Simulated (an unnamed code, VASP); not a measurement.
# Tl (Thallium): VASP beside the unnamed code, part 2 of 2

Aim: how closely do two programs agree when they are given the same cell, functional and k mesh? The cell is taken from a series of runs on this material, whose earlier steps may have relaxed, scaled, displaced or heated it; both programs get it as it stands.

VASP 6.6.1 and the unnamed code.

So far: Set-up; VASP: zone-centre phonons, PBEsol.

## Step 3: unnamed code: zone-centre phonons, PBEsol

Level of this step: the unnamed code beside VASP: Kohn-Sham DFT, plane waves, PBEsol (unnamed code).

The unnamed code runs on its PAW soft_1 files.

The same cell, functional, mesh and smearing now go to the unnamed code.

The input, input.yaml:

```yaml
crystal:
  lattice:
    - [3.4635004667, 0.0, 0.0]
    - [-1.7317502334, 2.9994793902, 0.0]
    - [0.0, 0.0, 5.5079275159]
  atoms:
    - { symbol: Tl, position: [0.3333333333, 0.6666666667, 0.25] }
    - { symbol: Tl, position: [0.6666666667, 0.3333333333, 0.75] }
kpoints:
  mp_grid: { grid: [18, 18, 10] }
hamiltonian:
  xc: pbesol
  pseudopotentials: { kind: paw, paw: { folder: soft_1 }, xc_functional: pbe }
scf:
  occupations: { method: methfessel_paxton, width: 0.2 }
output:
  eigenvalues: true
phonons:
  method: dfpt
  qmesh: [2, 2, 2]
  temperatures: { t_max: 1000, t_step: 50 }
  qpath:
    path:
      - [[0.0, 0.0, 0.0], [0.5, 0.0, 0.0], [0.33333333, 0.33333333, 0.0], [0.0, 0.0, 0.0], [0.0, 0.0, 0.5], [0.5, 0.0, 0.5], [0.33333333, 0.33333333, 0.5], [0.0, 0.0, 0.5]]
      - [[0.5, 0.0, 0.5], [0.5, 0.0, 0.0]]
      - [[0.33333333, 0.33333333, 0.5], [0.33333333, 0.33333333, 0.0]]
    npoints: 10
basis:
  ecutwfc: 340
```

Started as:

```bash
$ dft run input.yaml --threads 4 --pin off --max-ram 15360MiB --backend cpu --events-out ev --progress --plain --runs-dir out
```

Numbers of over 12 decimals in the logs are rounded to 6 here.

What it wrote:

```text
Warning: basis.ecutwfc = 340 eV is below the records' recommended 420 eV, and the density's cutoff is lower with it unless basis.ecutrho_ratio is high enough to keep the records' density cutoff: compare with a run at a higher cutoff
Engine: dft, aarch64-unknown-linux-gnu
Pseudopotentials: kind: paw
Pseudopotential: Tl, paw, valence charge 13, recommended cutoff 420 eV (normal), soft_1/Tl.paw
Functional definition: PBEsol
  exchange = pbesol_x
  correlation = pbesol_c
Crystal: 2 atoms, lattice volume = 57.220 Å³
Basis set: ecut = 340 eV, 809 PW (Γ), exchange–correlation on 48×48×72 points (8 copies of the dense FFT grid, shifted against one another)
Bands: 17, of which v1, the nominal top of the filled ones, is band 13 counted from 1 (12 counted from 0)
Symmetry: 24 space group operations
k-points: 222 of 3240
Non-local potential: Tl, projectors of the file, l = 0: 2, l = 1: 2, l = 2: 2, l = 3: 1
PAW form: soft (Blöchl's): semilocal exchange-correlation on the pseudo side does not see the compensation charge
PAW frozen core: Tl, regenerated for the run's functional, and the local potential with it (the file was generated under x = pbe(κ = 0.804, μ = 0.219515), c = pbe(β = 0.066725))
PAW one-centre angular grid: Tl, 590 points (default); XC on 64 Gauss nodes
Initial density: superposition of atomic densities (chi_scale 0.1, normalization cell)
Initial wavefunctions: pseudopotential atomic-orbital guess
Functional: x = pbesol(κ = 0.804, μ = 0.123457), c = pbesol(β = 0.046)
SCF iter   1: F=—  HF=-22595.416932 eV  |F-HF|=—  |Δ(HF+E_count)|=         —  Δρ=1.49e-2  dr2=1.87e-1  ethr=3.10e-3  ⟨swp⟩=5.2  Hψ=16893  notcnv=0
preconditioner: auto → Kerker (q_TF=auto, 2.392 Å⁻¹)  [metal: Δε(μ)=0.026 eV  Ē_g=13.380 eV  σ=0.200 eV  W_gap=0.11  n_scr=22 (ndim 8)  ℏωp=25.0 eV  f_vac=0.000  D(μ)=0.91/eV (n_scr^D=2)]
SCF iter   2: F=—  HF=-22595.355908 eV  |F-HF|=—  |Δ(HF+E_count)|=   6.10e-2  S|Δr|=    0.00e0  Δρ=7.86e-3  dr2=5.33e-2  ethr=7.21e-4  ⟨swp⟩=1.8  Hψ=7012  notcnv=0
SCF iter   3: F=—  HF=-22595.338311 eV  |F-HF|=—  |Δ(HF+E_count)|=   1.76e-2  S|Δr|=    0.00e0  Δρ=2.20e-3  dr2=2.66e-3  ethr=2.05e-4  ⟨swp⟩=2.4  Hψ=6079  notcnv=0  defer=1
SCF iter   4: F=—  HF=-22595.338004 eV  |F-HF|=—  |Δ(HF+E_count)|=   3.07e-4  S|Δr|=    0.00e0  Δρ=2.91e-4  dr2=4.32e-5  ethr=1.02e-5  ⟨swp⟩=1.8  Hψ=6144  notcnv=0  defer=4
SCF iter   5: F=—  HF=-22595.338031 eV  |F-HF|=—  |Δ(HF+E_count)|=   2.71e-5  S|Δr|=    0.00e0  Δρ=6.29e-5  dr2=1.89e-6  ethr=1.66e-7  ⟨swp⟩=3.0  Hψ=6659  notcnv=0  defer=4
SCF iter   6: F=—  HF=-22595.338030 eV  |F-HF|=—  |Δ(HF+E_count)|=   1.70e-6  S|Δr|=    0.00e0  Δρ=1.34e-5  dr2=1.16e-7  ethr=7.27e-9  ⟨swp⟩=2.5  Hψ=6637  notcnv=0  defer=4
SCF iter   7: F=—  HF=-22595.338030 eV  |F-HF|=—  |Δ(HF+E_count)|=   5.26e-8  S|Δr|=    0.00e0  Δρ=3.03e-6  dr2=6.22e-9  ethr=4.46e-10  ⟨swp⟩=3.0  Hψ=6649  notcnv=0  defer=4
SCF iter   8: F=—  HF=-22595.338030 eV  |F-HF|=—  |Δ(HF+E_count)|=  5.57e-10  S|Δr|=    0.00e0  Δρ=7.48e-7  dr2=4.29e-10  ethr=2.39e-11  ⟨swp⟩=2.8  Hψ=6745  notcnv=0  defer=4
SCF iter   9: F=—  HF=-22595.338030 eV  |F-HF|=—  |Δ(HF+E_count)|=  7.64e-11  S|Δr|=    0.00e0  Δρ=1.69e-7  dr2=1.62e-11  ethr=1.65e-12  ⟨swp⟩=2.3  Hψ=6515  notcnv=0  defer=4
SCF iter  10: F=-22595.338030 eV  HF=-22595.338030 eV  |F-HF|=7.28e-12  |Δ(HF+E_count)|=  1.82e-11  S|Δr|=    0.00e0  Δρ=2.47e-8  dr2=3.19e-13  ethr=1.00e-12  ⟨swp⟩=5.4  Hψ=14277  notcnv=0
SCF 1 converged in 10 iterations: F = -22595.338030 eV  dr2 = 3.19e-13
  greatest PAW one-centre occupation: 0.962 electrons in one spin orbital (limit 2), on the Tl atom at site 1 (counted from 0), in its partial waves of l = 2
NSCF: frozen V_eff on 222 k-points
WARN: eigensolver did not converge in 2 slots of this pass, the one above among them; of largest residual over every band (k=18): 1 band(s) unlocked (lowest unlocked band 16, counted from 0; max residual 1.33e-4 eV among the unlocked bands, 1.33e-4 eV over every band); of lowest unlocked band (k=13): band 16
NSCF: frozen V_eff on 546 k-points
DFPT response loops at q = (0, 0, 0) (fractional): preconditioner auto → Kerker (q_TF=auto, 2.392 Å⁻¹) (partly filled bands, converged f_vac=0.000); β = 1.00, the filter's whole step (`scf.mixing.beta` (0.50) is not read by the response loops under this deck's `scf.mixing.preconditioner`; to damp them name `kerker` or `kerker_dos`, under which they read `scf.mixing.beta`, and type it under 1.00, their step now; both keys bind the ground state too); Broyden in place of MSR1
NSCF: frozen V_eff on 1092 k-points
DFPT response loops at q = (0, 0, -0.5) (fractional): mixed as the last ones told, above
NSCF: frozen V_eff on 1092 k-points
DFPT response loops at q = (0, -0.5, 0) (fractional): mixed as the last ones told, above
NSCF: frozen V_eff on 1092 k-points
DFPT response loops at q = (0, -0.5, -0.5) (fractional): mixed as the last ones told, above
SCF converged after 10 iterations
Stability not checked: this state was not tested for a lower state beside it, because cold or Methfessel-Paxton smearing, or corrected tetrahedra, fill the levels in a way that the test cannot read (fill_not_monotonic; see scf.lower_state_search)
Free energy (F): -22595.338030 eV
Harris-Foulkes:  -22595.338030 eV  (|F-HF|=7.28e-12)
Internal energy: -22595.337297 eV  (E = F + TS)
E sigma→0 (E₀):  -22595.337846 eV
Entropy (-TS):   -0.000733 eV (-0.366 meV/atom)
Fermi energy:    10.416109 eV
--- Per-component energies (eV) ---
  E_band       = 17.513676
  E_kinetic    = 533.374636
  E_local      = -1618.226377  (includes V_loc(G=0)·N_el)
  E_nonlocal   = 633.569943
  E_hartree    = 598.602157
  E_xc         = -369.502471
  E_vxc        = -247.665597  (∫ρ·V_xc dr)
  E_paw        = -20075.455303  (= ΣΔE_a)
  E_vpaw       = -480.743021  (= ΣTr[D̂ρ^β])
  E_aug_tail   = -0.000214  (compensation charges beyond the density's cutoff)
  E_ewald      = -2297.776332
  E_core_change = 0.076665  (= ΣΔE_core)
  E_smearing   = -0.000733  (= −TS)
  E_closure    = 0.000000  (closes the sum)
  Σ components = -22595.338030   (vs F -22595.338030, Δ=0.00e0)
--- Band table (eV; the first three rows and the last of 222) ---
  k-point 0: bands = [... 9 lower, -0.6173, 0.3533, 5.3539, 7.5692, 18.3196, 18.3196, 20.4136, 20.4136]
  k-point 1: bands = [... 9 lower, -0.6208, 0.4082, 4.8843, 8.1484, 18.3639, 18.3639, 20.3606, 20.3606]
  k-point 2: bands = [... 9 lower, -0.6323, 0.5759, 4.0430, 9.3172, 18.4956, 18.4956, 19.0508, 20.2054]
  k-point 221: bands = [... 9 lower, -0.6069, 6.3180, 6.3180, 9.4711, 9.4711, 10.6018, 10.6018, 18.1144]
--- Phonons (Γ-DFPT): 2 representative perturbations + reference (Σ response iterations 4) ---
  ASR residual: 5.917e-5 → 0.000e0 eV/Å²; symmetrization residual: 2.272e-10 eV/Å²
  ASR residual per site (eV/Å²): 5.92e-5 5.92e-5
  Γ frequencies (cm⁻¹): 0.00 0.00 0.00 30.49 30.49 86.54
--- Phonons (arbitrary-q DFPT): 4 irreducible q on the 2×2×2 mesh ---
  q = [0.0000, 0.0000, 0.0000] (star 1, of the zone-centre solve; hermiticity 8.08e-11, symmetrization 4.04e-11): -0.00 -0.00 -0.00 30.49 30.49 86.54
  q = [0.0000, 0.0000, -0.5000] (star 1, 2 solved perturbations in 768 linear systems a pass and spin channel, the states on 546 of 3240 k-point pairs; hermiticity 1.70e-8, symmetrization 8.49e-9): 18.16 18.16 18.16 18.16 52.27 52.27
  q = [0.0000, -0.5000, 0.0000] (star 3, 3 solved perturbations on 546 of 3240 k-point pairs; hermiticity 2.06e-8, symmetrization 4.91e-10): 24.64 38.85 45.65 62.24 67.65 70.94
  q = [0.0000, -0.5000, -0.5000] (star 3, 3 solved perturbations on 546 of 3240 k-point pairs; hermiticity 1.56e-6, symmetrization 4.47e-10): 34.29 34.29 36.77 36.77 78.84 78.84
  sum rule: each row above includes the acoustic sum rule's correction from the zone centre's row sums; it moved no ω² by more than (0.28 cm⁻¹)²
  mesh force constants: q→R imaginary residual 2.12e-17; ASR residual 5.917e-5 → 0.000e0 eV/Å²; symmetrization residual 1.998e-15 eV/Å²
  interpolated dispersion: 93 rows × 6 modes
  density of states and harmonic sums: on the 22×22×12 q-mesh, interpolated from the force constants of a 2×2×2 supercell (no non-analytic term)
  largest difference from the sums on the solved wave vectors: F 1.05e-1 eV, S 1.37e-4 and C_V 3.23e-5 eV/K
  zero-point energy: 0.017346 eV/cell   skipped modes (ω ≤ 0): 3   left out of the sums: 8.61e-5 of the cell's modes: C_V's classical limit lies that fraction below 3 k_B per atom; for a crystal, a wire or a layer, F and S can be off by more, and a phonons.interpolated_qmesh denser along its periods is the remedy for the sampling
```

Run time: 70 s. Hardware: 4 threads of Arm Neoverse V2, shared host; peak memory 1.2 GiB.

## Step 4: Side by side

Known differences besides the potentials themselves: VASP's run holds the zone centre alone; the cutoff is 340 eV in the unnamed code and 500 eV in VASP; the unnamed code makes its cores anew for this functional, VASP keeps those of its PBE data sets; the unnamed code's log warns that its cutoff lies below the recommended one. Total energies have different zeros and are not compared.

The two programs side by side:

| quantity | unnamed code | VASP | difference |
| --- | --- | --- | --- |
| optical mode 1 to 2 (cm⁻¹) | 30.5 | 30.3 | +0.2 |
| optical mode 3 (cm⁻¹) | 86.5 | 86.9 | -0.41 % |

Modes are paired by rising frequency, not by their patterns, so a pair may set unlike modes beside each other; they are those without the splitting of longitudinal modes.

## Step 5: Summary of results

```json
{"r.m.s. difference of the optical zone-centre modes, each program's sorted by frequency (zone-centre phonons, PBEsol)": "0.25 cm⁻¹"}
```

**Reading.** The r.m.s. difference of the optical zone-centre modes, each program's sorted by frequency is 0.25 cm⁻¹ (zone-centre phonons, PBEsol). Such differences can come from data sets, numerical settings and the points named under the comparisons, not from the functional's error against experiment.

[Lines on the potential files, build, host, timing and source positions are cut from VASP's logs without a mark.]

[Logs are printed without paths, hosts, clocks, repeated set-up lines and the standing remarks that a program may print on its own settings, such as how far it seeks lower states.]

[Hosts, paths, dates, database ids (printed as entryN), source tags and the programs' standing remarks are cut or masked in the printed files.]

[VASP runs that did not converge can be left out without a line of their own.]
